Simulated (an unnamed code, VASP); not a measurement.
# SnS (SnS monolayer (from Pnma)): VASP beside the unnamed code

Aim: how closely do two programs agree when they are given the same cell, functional and k mesh? Of the first pair: The structure shown is the start of the unnamed-code relaxation below; VASP solves that cell, so the two are compared at the walk's first step.

Main program and level: unnamed code; plane waves, with VASP 6.6.1 beside it; PBE.

## (1) Set-up

The cell holds 4 atoms: 2 Sn and 2 S. Cell: a = 4.334 Å, b = 3.987 Å, c = 29.651 Å, α = 90.0°, β = 90.0°, γ = 90.0°. Vacuum lies along c. The height across the vacuum is the one that the program set for its solve, not the one typed.

## (2) the unnamed code: relaxation, PBE

The unnamed code runs on its default PAW (the set named soft_2) files.

The two programs are compared at the cell with which this relaxation starts, whose forces are those of its first step.

Contents of input.yaml:

```yaml
crystal:
  lattice:
    - [4.334, 0.0, 0.0]
    - [0.0, 3.987, 0.0]
    - [0.0, 0.0, 26.92544]
  atoms:
    - { symbol: Sn, position: [0.0, 0.0, 0.4456752] }
    - { symbol: Sn, position: [0.5, 0.5, 0.5543248] }
    - { symbol: S, position: [0.9009, 0.0, 0.5419291] }
    - { symbol: S, position: [0.4009, 0.5, 0.4580709] }
  periodic: [true, true, false]
basis:
  ecutwfc: 420
  xc_grid: 2
hamiltonian:
  xc: pbe
kpoints:
  mp_grid: { grid: [8, 8, 1] }
scf:
  occupations: { method: fermi_dirac, width: 0.02 }
  max_iter: 80
relax:
  f_tol: 0.005
  max_steps: 60
  cell: {}
output:
  forces: true
checkpoint:
  write: "../cell.run"
  compress: false
  write_wavefunctions: false
  write_every: 100000
```

Launch:

```bash
dft run input.yaml --threads 4 --pin off --max-ram 15073MiB --backend cpu --events-out ev --progress --plain --runs-dir out
```

Numbers of over 12 decimals in the logs are rounded to 6 here.

Log:

```text
Warning: crystal.periodic: the lattice vector that does not repeat stood 0.000° off the slab's normal, 26.925 Å along it as the deck builds it. The run solves the slab on a vector along the normal, 29.651 Å long, with every atom where it was (on the deck's vector they left 24.00 Å outside them, and the widest stretch free of ions among them is 2.26 Å). A fractional position that the run reports is one of the run's ce [...]
crystal.periodic: the lattice vector that does not repeat stood 0.000° off the slab's normal, 26.925 Å along it as the deck builds it. The run solves the slab on a vector along the normal, 29.651 Å long, with every atom where it was (on the deck's vector they left 24.00 Å outside them, and the widest stretch free of ions among them is 2.26 Å). A fractional position that the run reports is one of the run's cell, which [...]
Engine: dft, aarch64-unknown-linux-gnu
Pseudopotentials: kind: paw
Pseudopotential: Sn, paw, valence charge 14, recommended cutoff 420 eV (normal), Sn.paw
Pseudopotential: S, paw, valence charge 6, recommended cutoff 420 eV (normal), S.paw
Functional definition: PBE
  parameter kappa = 0.804
  parameter beta = 0.066725
  exchange = pbe_x(kappa = kappa, mu = beta*pi^2/3)
  correlation = pbe_c(beta = beta)
Crystal: 4 atoms, lattice volume = 512.357 Å³
Basis set: ecut = 420 eV, 10029 PW (Γ), exchange–correlation on 60×54×400 points (8 copies of the dense FFT grid, shifted against one another)
Bands: 24, of which v1, the nominal top of the filled ones, is band 20 counted from 1 (19 counted from 0)
Symmetry: 4 space group operations
Space group: Pmn21 (ITA 31), of the structure as read, at distance tolerance 8.0e-5 Å
k-points: 25 of 64 (time reversal used)
Non-local potential: Sn, projectors of the file, l = 0: 2, l = 1: 2, l = 2: 2, l = 3: 2
Non-local potential: S, projectors of the file, l = 0: 2, l = 1: 2, l = 2: 2
PAW form: soft (Blöchl's): semilocal exchange-correlation on the pseudo side does not see the compensation charge
PAW one-centre angular grid: Sn, 590 points (default); XC on 64 Gauss nodes
PAW one-centre angular grid: S, 110 points (default); XC on 64 Gauss nodes
Initial density: superposition of atomic densities (neutral atoms: chi_scale 0, normalization atom), corrected by the library's trained network
Initial wavefunctions: pseudopotential atomic-orbital guess
Functional: x = pbe(κ = 0.804, μ = 0.219515), c = pbe(β = 0.066725)
SCF iter   1: F=—  HF=-13854.175469 eV  |F-HF|=—  |Δ(HF+E_count)|=         —  Δρ=9.58e-4  dr2=1.02e-2  ethr=1.77e-3  ⟨swp⟩=12.8  Hψ=4358  notcnv=0
preconditioner: auto → Resta (q_TF=auto, 1.784 Å⁻¹)  ε∞=1.4  [insulator: Δε(μ)=1.525 eV  Ē_g=16.037 eV  σ=0.020 eV  W_gap=1.00  n_scr=48 (ndim 8)  ℏωp=10.4 eV  f_vac=0.757  D(μ)=0.00/eV (n_scr^D=0)  ε∞_Penn≈1.4  vacuum switching on, ρ_ref=1.9e-2 e/Å³]
[...]
SCF iter   6: F=-13854.195746 eV  HF=-13854.195746 eV  |F-HF|=1.15e-10  |Δ(HF+E_count)|=  4.67e-10  Δρ=3.25e-7  dr2=8.06e-10  ethr=1.76e-11  ⟨swp⟩=5.7  Hψ=2190  notcnv=0
SCF 5 converged in 6 iterations: F = -13854.195746 eV  dr2 = 8.06e-10
relax step   5: F+E_penalty+E_count = -13854.19574635 eV  Δ(F+E_penalty+E_count) = -2.330e-4 eV  max|allowed force component| = 4.793e-3 eV/Å  Δτ_max = 0.0050 Å  P = -0.021 N/m  Ω = 525.084 Å³  energy of the carried Pulay correction = -4.442e-4 eV  fix = [c, alpha, beta]  reactions: c +0.000 N/m  (6 SCF iters, dr2 threshold 7.02e-9 eV, accepted)
[...]
relax step   6: F+E_penalty+E_count = -13854.19635856 eV  Δ(F+E_penalty+E_count) = -6.122e-4 eV  max|allowed force component| = 5.484e-4 eV/Å  Δτ_max = 0.0080 Å  P = -0.009 N/m  Ω = 523.068 Å³  energy of the carried Pulay correction = -3.745e-4 eV  fix = [c, alpha, beta]  reactions: c +0.000 N/m  (6 SCF iters, dr2 threshold 7.99e-9 eV, accepted)
[...]
relax step   7: F+E_penalty+E_count = -13854.19652155 eV  Δ(F+E_penalty+E_count) = -1.630e-4 eV  max|allowed force component| = 4.132e-4 eV/Å  Δτ_max = 0.0057 Å  P = +0.005 N/m  Ω = 521.808 Å³  energy of the carried Pulay correction = -3.309e-4 eV  fix = [c, alpha, beta]  reactions: c +0.000 N/m  (8 SCF iters, accepted)
[...]
relax step   8: F+E_penalty+E_count = -13854.19686837 eV  Δ(F+E_penalty+E_count) = -3.468e-4 eV  max|allowed force component| = 5.174e-4 eV/Å  Δτ_max = 0.0000 Å  P = +0.005 N/m  Ω = 521.808 Å³  fix = [c, alpha, beta]  reactions: c +0.000 N/m  stress off target by 5.89e-3 N/m on what of the cell is left free  SCF on the basis re-selected at this cell (its energy is not comparable with the rows above)  (6 SCF iters)
basis re-selected at this cell: Δ(F+E_penalty+E_count) = -3.468e-4 eV, ΔP = -0.001 N/m vs the last step (what re-selecting the basis moved, of the pressure what is left beyond the Pulay correction that the steps carried, after the strain that the cell walked since its last selection, with what the two solves' SCF thresholds leave and, on support functions, any second-order correction that the steps lacked; it is no measure of the basis error at this ecutwfc). The dense FFT grid was sized anew with the basis: this SCF ran on 30×30×200 points, the steps before it on 30×27×200, so part of this shift can come from that change (see relax.cell in the input reference). [rest of the remark cut]
SCF converged after 6 iterations
Free energy (F): -13854.196868 eV
Harris-Foulkes:  -13854.196868 eV  (|F-HF|=2.15e-10)
Internal energy: -13854.196868 eV  (E = F + TS)
E sigma→0 (E₀):  -13854.196868 eV
Fermi energy:    -3.880483 eV
--- Per-component energies (eV) ---
  E_band       = -703.383656
  E_kinetic    = 582.045217
  E_local      = -49668.411538  (includes V_loc(G=0)·N_el)
  E_nonlocal   = -8.481146
  E_hartree    = 24734.050015
  E_xc         = -959.476866
  E_vxc        = -366.156986  (∫ρ·V_xc dr)
  E_paw        = -9467.130108  (= ΣΔE_a)
  E_vpaw       = -710.479360  (= ΣTr[D̂ρ^β])
  E_aug_tail   = 0.000002  (compensation charges beyond the density's cutoff)
  E_ewald      = 20933.207555
  E_smearing   = -0.000000  (= −TS)
  E_closure    = 0.000000  (closes the sum)
  Σ components = -13854.196868   (vs F -13854.196868, Δ=0.00e0)
--- Forces (eV/Å), atoms counted from 1 ---
  atom   1  Sn     0.00009632    -0.00000000    -0.00014454
  atom   2  Sn     0.00009632    -0.00000000     0.00014454
  atom   3  S     -0.00009655     0.00000000    -0.00051741
  atom   4  S     -0.00009655     0.00000000     0.00051741
  max |Σ_I F_I| component: 4.58e-7 eV/Å
--- 2D stress c σ (N/m, compression-positive) ---
        0.003293      -0.000000       0.000000
       -0.000000       0.005888      -0.000000
        0.000000      -0.000000       0.000000
  P = ½ c Tr σ = 0.0046 N/m
--- Relaxed structure (7 steps of the walk, 7 accepted, 1 SCFs on fresh bases) ---
  F+E_penalty+E_count = -13854.19686837 eV   max|allowed force component| = 5.174e-4 eV/Å   (the final SCF, on the basis selected at the relaxed cell)
  cell:  # Å, volume = 521.8081 Å³
    - [4.320577, 0, 0]
    - [0, 4.073160, 0]
    - [0, 0, 29.650876571648]
  atoms:
    - { symbol: Sn, position: [-0.00837112, 4.738406663314417e-19, 0.405858] }
    - { symbol: Sn, position: [0.491629, 0.500000, 0.502225] }
    - { symbol: S, position: [0.909271, 1.4034153373382222e-19, 0.492456] }
    - { symbol: S, position: [0.409271, 0.500000, 0.415626] }
```

Wall time 39 s (4 threads of Arm Neoverse V2, shared host); peak memory 0.83 GiB.

## (3) VASP: single point, PBE, start cell, pair 1

The same cell, functional, mesh and smearing now go to VASP, with its own data sets.

Lines of VASP's logs that name or quote its potential files are left out.

Contents of INCAR:

```
SYSTEM = SnS
PREC = Accurate
ENCUT = 400
EDIFF = 1E-06
NELM = 120
ISMEAR = -1
SIGMA = 0.02
LREAL = .FALSE.
ALGO = Normal
GGA = PE
NBANDS = 26
LORBIT = 11
LWAVE = .FALSE.
LCHARG = .FALSE.
ISIF = 2
LDIPOL = .TRUE.
IDIPOL = 3
DIPOL = 0.5 0.5 0.454
LVHAR = .TRUE.
LASPH = .TRUE.
GGA_COMPAT = .FALSE.
EFERMI = MIDGAP
NELMDL = -8
KPAR = 2
```

Contents of POSCAR:

```
SnS
1.0
    4.3340000000      0.0000000000      0.0000000000
    0.0000000000      3.9870000000      0.0000000000
    0.0000000000      0.0000000000     29.6508770000
Sn S
2 2
Direct
    0.0000000000      0.0000000000      0.4047098168
    0.5000000000      0.5000000000      0.5033725984
    0.9009000923      0.0000000000      0.4921162703
    0.4009000923      0.5000000000      0.4159661449
```

Contents of KPOINTS:

```
Automatic mesh
0
Gamma
8 8 1
0 0 0
```

PAW data sets: Sn_d and S (PBE family, release 64).

Launch:

```bash
mpirun -np 2 vasp_std
```

Log:

```text
[banner, memory and clock lines left out]
running    2 mpi-ranks, on    1 nodes
 distrk:  each k-point on    1 cores,    2 groups
 distr:  one band on    1 cores,    1 groups

 POSCAR found type information on POSCAR SnS
 POSCAR found :  2 types and       4 ions
 LDA part: xc-table for (Slater+PW92), standard interpolation
 POSCAR, INCAR and KPOINTS ok, starting setup
 FFT: planning ... GRIDC
 FFT: planning ... GRID_SOFT
 FFT: planning ... GRID
 WAVECAR not read
 entering main loop
       N       E                     dE             d eps       ncg     rms          rms(c)
DAV:   1     0.256090433984E+03    0.25609E+03   -0.15668E+04  1692   0.999E+02
DAV:   2     0.163683446114E+02   -0.23972E+03   -0.23573E+03  1578   0.251E+02
DAV:   3    -0.173426456788E+02   -0.33711E+02   -0.33547E+02  1732   0.107E+02
DAV:   4    -0.183585190910E+02   -0.10159E+01   -0.10121E+01  1556   0.227E+01
DAV:   5    -0.183888493785E+02   -0.30330E-01   -0.30303E-01  1812   0.398E+00
DAV:   6    -0.183897959434E+02   -0.94656E-03   -0.94654E-03  1854   0.633E-01
DAV:   7    -0.183898104064E+02   -0.14463E-04   -0.14463E-04  1978   0.780E-02
DAV:   8    -0.183898107027E+02   -0.29622E-06   -0.29620E-06  1524   0.116E-02    0.798E+00
DAV:   9    -0.175478452937E+02    0.84197E+00   -0.23423E+00  1786   0.801E+00    0.544E+00
DAV:  10    -0.175436311755E+02    0.42141E-02   -0.60664E-01  1546   0.322E+00    0.204E+00
DAV:  11    -0.175284597327E+02    0.15171E-01   -0.10894E-01  1732   0.190E+00    0.344E-01
DAV:  12    -0.175250786602E+02    0.33811E-02   -0.17247E-02  1700   0.759E-01    0.142E-01
DAV:  13    -0.175237082996E+02    0.13704E-02   -0.19091E-03  1872   0.245E-01    0.670E-02
DAV:  14    -0.175230700578E+02    0.63824E-03   -0.96565E-04  1860   0.115E-01    0.645E-02
[...]
DAV:  19    -0.175242581665E+02   -0.83697E-04   -0.82830E-06  1402   0.111E-02    0.263E-03
DAV:  20    -0.175243355770E+02   -0.77410E-04   -0.17859E-06  1296   0.596E-03    0.186E-03
DAV:  21    -0.175243912258E+02   -0.55649E-04   -0.53272E-06  1250   0.591E-03    0.134E-03
DAV:  22    -0.175244164257E+02   -0.25200E-04   -0.98006E-07  1146   0.292E-03    0.159E-03
DAV:  23    -0.175244337886E+02   -0.17363E-04   -0.83950E-07  1180   0.289E-03    0.416E-04
DAV:  24    -0.175244411386E+02   -0.73500E-05   -0.27131E-07  1164   0.143E-03    0.414E-04
DAV:  25    -0.175244436484E+02   -0.25098E-05   -0.49024E-08  1178   0.760E-04    0.302E-04
DAV:  26    -0.175244445352E+02   -0.88678E-06   -0.10875E-08   992   0.439E-04
   1 F= -.17524445E+02 E0= -.17524445E+02  d E =-.822747E-18
```

Hardware: 2 MPI ranks of Intel Xeon Platinum 8559C (Emerald Rapids), shared host.

(Continued in part 2 of 2.)

[Lines on the potential files, build, host, timing and source positions are cut from VASP's logs without a mark.]

[Logs are printed without paths, hosts, clocks, repeated set-up lines and the standing remarks that a program may print on its own settings, such as how far it seeks lower states.]

[Hosts, paths, dates, database ids (printed as entryN), source tags and the programs' standing remarks are cut or masked in the printed files.]

[VASP runs that did not converge can be left out without a line of their own.]
